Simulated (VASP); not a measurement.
# Sr2H3I (P1) in VASP: notebook, part 2 of 2

VASP 6.6.1. Earlier steps stand in the parts before.

## 3. Single point, PBEsol

Contents of INCAR:

```
  ALGO = Normal
  EDIFF = 1E-6
  ENCUT = 520
  GGA = PS
  ISIF = 2
  ISMEAR = -1
  LASPH = True
  LCHARG = True
  LELF = True
  LREAL = Auto
  LVHAR = True
  LWAVE = False
  NBANDS = 60
  NELM = 80
  PREC = Accurate
  SIGMA = 0.2241
```

Contents of KPOINTS:

```
Automatic mesh
0
Gamma
  2 2 2
  0.5 0.5 0.5
```

Contents of POSCAR:

```
Sr2H3I
1.0
    6.5461550000     -3.7794240000      0.0000000000
    0.0000000000      7.5588480000      0.0000000000
    0.0000000000      0.0000000000      7.9025330000
Sr H I
6 9 3
Direct
    0.3410139234      0.3284990261      0.6719511326
    0.0037881779      0.6764360298      0.6917365609
    0.6557249255      1.0004531803      0.6635196588
    0.0094660148      0.3352194783      0.3273270735
    0.6610113876      0.6693148615      0.3281969212
    0.3371846527      1.0037515993      0.3249344229
    0.1201844442      0.1400139244      0.4221836214
    0.6994629672      0.3476642374      0.5997471950
    0.3389649344      0.6115814484      0.5672014277
    0.3546738505      0.3812058217      0.3139630040
    0.0315783846      0.6914977129      0.2741047712
    0.6668039483      0.9588179105      0.3465134533
    0.0711943118      0.4003864730      0.7267640641
    0.7037444118      0.7349034562      0.5887212366
    0.3227476282      0.9362823716      0.5978309739
    0.0002739012      0.0008389094      0.0041389261
    0.6697643120      0.3336585569      0.0112080519
    0.3302728090      0.6643985937     -0.0106760706
```

Potentials or basis: VASP PAW PBE potentials, release 64 (Sr_sv, H, I).

Command:

```
> cat potpaw_PBE.64/Sr_sv/POTCAR potpaw_PBE.64/H/POTCAR potpaw_PBE.64/I/POTCAR > POTCAR
> mpirun -np 1 vasp_std > vasp.out
```

OUTCAR:

```text
EDIFF = 1E-6
   ENCUT = 520
   GGA = PS
   ISIF = 2
   ISMEAR = -1
   LASPH = True
   LREAL = Auto
   NELM = 80
   PREC = Accurate

 ion  position               nearest neighbor table
   1  0.341  0.328  0.672-   9 2.30  13 2.40   7 2.52   8 2.70  10 2.85  15 2.96  14 2.99  18 3.60
                            17 3.64  16 3.64   6 3.67   5 3.69   4 3.72   3 4.21   2 4.27   2 4.34
   2  0.004  0.676  0.692-  15 2.34  13 2.40   8 2.51  14 2.65   9 2.98  18 3.44  16 3.49  17 3.59
                             6 3.83   5 3.85   4 3.88   1 4.27   3 4.27   1 4.34   3 4.41   3 4.43
   3  0.656  0.000  0.664-  14 2.29  15 2.37   8 2.53  12 2.53   9 2.81  18 3.59   6 3.61   5 3.66
                            17 3.69   4 3.72  16 3.74   1 4.21   2 4.27   1 4.40   2 4.41   2 4.43
   4  0.009  0.335  0.327-   7 2.16  10 2.46  11 2.65  12 2.73   9 2.99  16 3.57  17 3.58  18 3.63
                             1 3.72   3 3.72   2 3.88   5 4.27   6 4.32   5 4.36   6 4.38   6 4.40
   5  0.661  0.669  0.328-  14 2.10  12 2.17  10 2.25  11 2.75   9 2.94  17 3.59  16 3.60  18 3.65
                             3 3.66   1 3.69   2 3.85   4 4.27   6 4.31   6 4.36   4 4.36   6 4.43
   6  0.337  0.004  0.325-  15 2.21  11 2.37   7 2.46  12 2.68  10 2.79  17 3.52  16 3.59   3 3.61
                             1 3.67  18 3.67   2 3.83   5 4.31   4 4.32   5 4.36   4 4.38   4 4.40
[... 939 lines left out ...]
     56       5.7898      0.00001
     57       6.0166      0.00000
 [bands above 57 left out]

------------------------ aborting loop because EDIFF is reached ----------------------------------------

  FORCE on cell =-STRESS in cart. coord.  units (eV):
  Direction    XX          YY          ZZ          XY          YZ          ZX
  --------------------------------------------------------------------------------------
  -------------------------------------------------------------------------------------
  Total       -4.8395637     -3.5106085     -3.3899323      1.2497483     -1.1949687     -0.5325242
  in kB      -19.8293547    -14.3841686    -13.8897170      5.1206480     -4.8961973     -2.1819344
  external PRESSURE =     -16.0344135 kB  Pullay stress =       0.0000000 kB

 VOLUME and BASIS-vectors are now :
 -----------------------------------------------------------------------------
  energy-cutoff  :      520.00
  volume of cell :      391.03
      direct lattice vectors                 reciprocal lattice vectors
     6.546155000 -3.779424000  0.000000000     0.152761430  0.000000000  0.000000000
     0.000000000  7.558848000  0.000000000     0.076380715  0.132295292  0.000000000
     0.000000000  0.000000000  7.902533000     0.000000000  0.000000000  0.126541705

 POSITION                                       TOTAL-FORCE (eV/Angst)
 -----------------------------------------------------------------------------------
      2.23233      1.19424      5.31012        -0.025437      0.311304      0.447611
      0.02480      5.09876      5.46647        -0.019216     -0.569986      0.528567
      4.29248     -2.47484      5.24349         0.054515     -0.095097      1.110822
      0.06197      2.49810      2.58671         0.336879      0.572559     -0.776806
      4.32708      2.56101      2.59359         0.270005     -0.640490     -1.784403
      2.20726     -1.24601      2.56780        -0.071494      0.390544     -1.651260
[... 10 lines left out ...]
      4.38438     -0.00925      0.08857        -0.039129     -0.068972      0.017408
      2.16202      3.77385      7.81816         0.300527      0.132337      0.182608
 -----------------------------------------------------------------------------------
    total drift:                               -0.001674     -0.003518      0.002096

  FREE ENERGIE OF THE ION-ELECTRON SYSTEM (eV)
  ---------------------------------------------------
  free  energy   TOTEN  =       -58.3322581931 eV

  energy  without entropy=      -58.3032805864  energy(sigma->0) =      -58.31776939
```

Wall time 5.6 min (1 thread of Intel Xeon Platinum 8488C (Sapphire Rapids), shared host); peak memory 0.53 GiB.

Results:

```
Free energy            : -58.3323 eV
Pressure               : -1.6 GPa
Largest force          : 1.915 eV/Å
Band gap on the k mesh : 2.37 eV (least direct gap 2.40 eV)
```

Forces on the atoms (eV/Å):
```
Sr  -0.025  0.311  0.448
Sr  -0.019 -0.570  0.529
Sr   0.055 -0.095  1.111
Sr   0.337  0.573 -0.777
Sr   0.270 -0.640 -1.784
Sr  -0.071  0.391 -1.651
H   -0.343 -0.988  0.972
H   -0.176  0.023 -0.737
H    0.171  0.520 -0.672
H    0.037 -0.385  0.294
H   -0.351 -0.171  0.988
H    0.024  1.266  0.450
H   -0.824 -0.427 -0.704
H    0.518 -0.464  1.088
H    0.095  0.557  0.515
I    0.042  0.037 -0.271
I   -0.039 -0.069  0.017
I    0.301  0.132  0.183
```

Stress tensor (GPa, compression positive):
```
-1.98  0.51 -0.22
 0.51 -1.44 -0.49
-0.22 -0.49 -1.39
```

Levels at points of the mesh, in eV from the valence-band top:
```tsv
k point	band 41	band 42	band 43	band 44	band 45	band 46	band 47	band 48	band 49	band 50
(0.25, 0.25, 0.25)	-1.64	-1.49	-1.32	-0.95	-0.47	2.40	2.59	2.74	2.95	3.24
```

Caveat: the atoms stand as in a frame of molecular dynamics; the PAW data sets were made with another functional, which shifts forces and pressure a little; spin-orbit coupling is left out, which moves the levels of the heavy elements; a shifted mesh leaves out Γ, where band edges can lie.

## 4. Single point, PBEsol

Contents of INCAR:

```
SYSTEM = Sr2H3I
  PREC = Accurate
  ENCUT = 520
  EDIFF = 1E-6
  ISMEAR = -1
  SIGMA = 0.2241
  LREAL = Auto
  LASPH = .True.
  NELM = 100
  ALGO = Normal
  ISIF = 2
  LWAVE = .False.
  LCHARG = .False.
  GGA = PS
  NBANDS = 60
```

KPOINTS is that of step 3.

Contents of POSCAR:

```
Sr2H3I
1.0
    6.5614440000     -3.7882520000      0.0000000000
    0.0000000000      7.5765030000      0.0000000000
    0.0000000000      0.0000000000      7.9209900000
Sr H I
6 9 3
Direct
    0.3363128604      0.3306237543      0.6743455048
    0.0035297108      0.6728789567      0.6840220730
    0.6612526145      0.9997660582      0.6725006596
    0.0056649116      0.3343074123      0.3240079839
    0.6634061039      0.6684786504      0.3242425505
    0.3332360986      0.9996164876      0.3238914580
    0.0897428981      0.0977731696      0.4258922180
    0.6522783704      0.3353986452      0.5618223227
    0.3222984148      0.6268590687      0.5348855383
    0.3402255662      0.3438207814      0.3259241585
    0.0444342739      0.6849779149      0.2775533109
    0.6493168272      0.9715979482      0.3440965081
    0.0854377482      0.3951050663      0.6864895676
    0.6707017541      0.7056307192      0.6125610561
    0.3198847693      0.9617962425      0.6154207997
   -0.0001510338      0.0001789540      0.0006688558
    0.6682336998      0.3324158454      0.0053683946
    0.3313407841      0.6643524576     -0.0058447240
```

Command:

```
> cat potpaw_PBE.64/Sr_sv/POTCAR potpaw_PBE.64/H/POTCAR potpaw_PBE.64/I/POTCAR > POTCAR
> mpirun -np 1 vasp_std > vasp.out
```

Run time: 5.6 min. Hardware: 1 thread of Intel Xeon Platinum 8488C (Sapphire Rapids), shared host; peak memory 0.53 GiB.

It converged, with:

```
Free energy            : -59.4413 eV
Pressure               : -2.8 GPa
Largest force          : 1.509 eV/Å
Band gap on the k mesh : 2.40 eV (least direct gap 2.45 eV)
```

Forces in eV/Å, atoms in the order of the input:
```
Sr   0.415  0.000  0.022
Sr   0.015 -0.551  0.356
Sr  -0.238  0.255  0.505
Sr   0.477  0.098 -0.440
Sr  -0.102 -0.218 -0.852
Sr   0.143  0.343 -0.890
H   -0.573 -0.488  0.757
H    0.403 -0.135 -0.403
H    0.185  0.278 -0.402
H    0.376  0.048  0.213
H   -0.656 -0.067  0.885
H    0.260  0.450  0.457
H   -1.445  0.088 -0.426
H    0.431 -0.466  0.293
H    0.124  0.337  0.289
I   -0.011  0.017 -0.264
I    0.000 -0.027 -0.066
I    0.195  0.036 -0.034
```

Stress tensor (GPa, compression positive):
```
-2.81  0.07 -0.44
 0.07 -2.74 -0.27
-0.44 -0.27 -2.94
```

Levels at points of the mesh, in eV from the valence-band top:
```tsv
k point	band 41	band 42	band 43	band 44	band 45	band 46	band 47	band 48	band 49	band 50
(0.25, 0.25, 0.25)	-1.84	-1.78	-1.51	-1.21	-0.55	2.50	2.58	2.84	3.05	3.28
```

Caveat: the atoms stand as in a frame of molecular dynamics; the PAW data sets were made with another functional, which shifts forces and pressure a little; spin-orbit coupling is left out, which moves the levels of the heavy elements; a shifted mesh leaves out Γ, where band edges can lie.

## 5. Summary

```csv
cell,gap on the mesh (eV),pressure (GPa),largest force (eV/Å)
"a = 7.536, b = 7.536, c = 7.879 Å, angles 90.0, 90.0, 120.0°, 18 atoms, atomic positions A",2.49,-1.6,1.72
"a = 7.559, b = 7.559, c = 7.903 Å, angles 90.0, 90.0, 120.0°, 18 atoms, atomic positions B",2.37,-1.6,1.91
"a = 7.577, b = 7.577, c = 7.921 Å, angles 90.0, 90.0, 120.0°, 18 atoms, atomic positions C",2.40,-2.8,1.51
```

Alike in all rows: task single point; level PBEsol; potentials or basis VASP PAW PBE potentials, release 64 (Sr_sv, H, I); no spin polarisation; k mesh 2 × 2 × 2, shifted; cutoff (eV) 520; smearing fermi-dirac 0.2241 eV.

Caveats: the atoms stand as in a frame of molecular dynamics; the PAW data sets were made with another functional, which shifts forces and pressure a little; spin-orbit coupling is left out, which moves the levels of the heavy elements; a shifted mesh leaves out Γ, where band edges can lie.

Absolute energies hang on the potentials; compare differences alone.
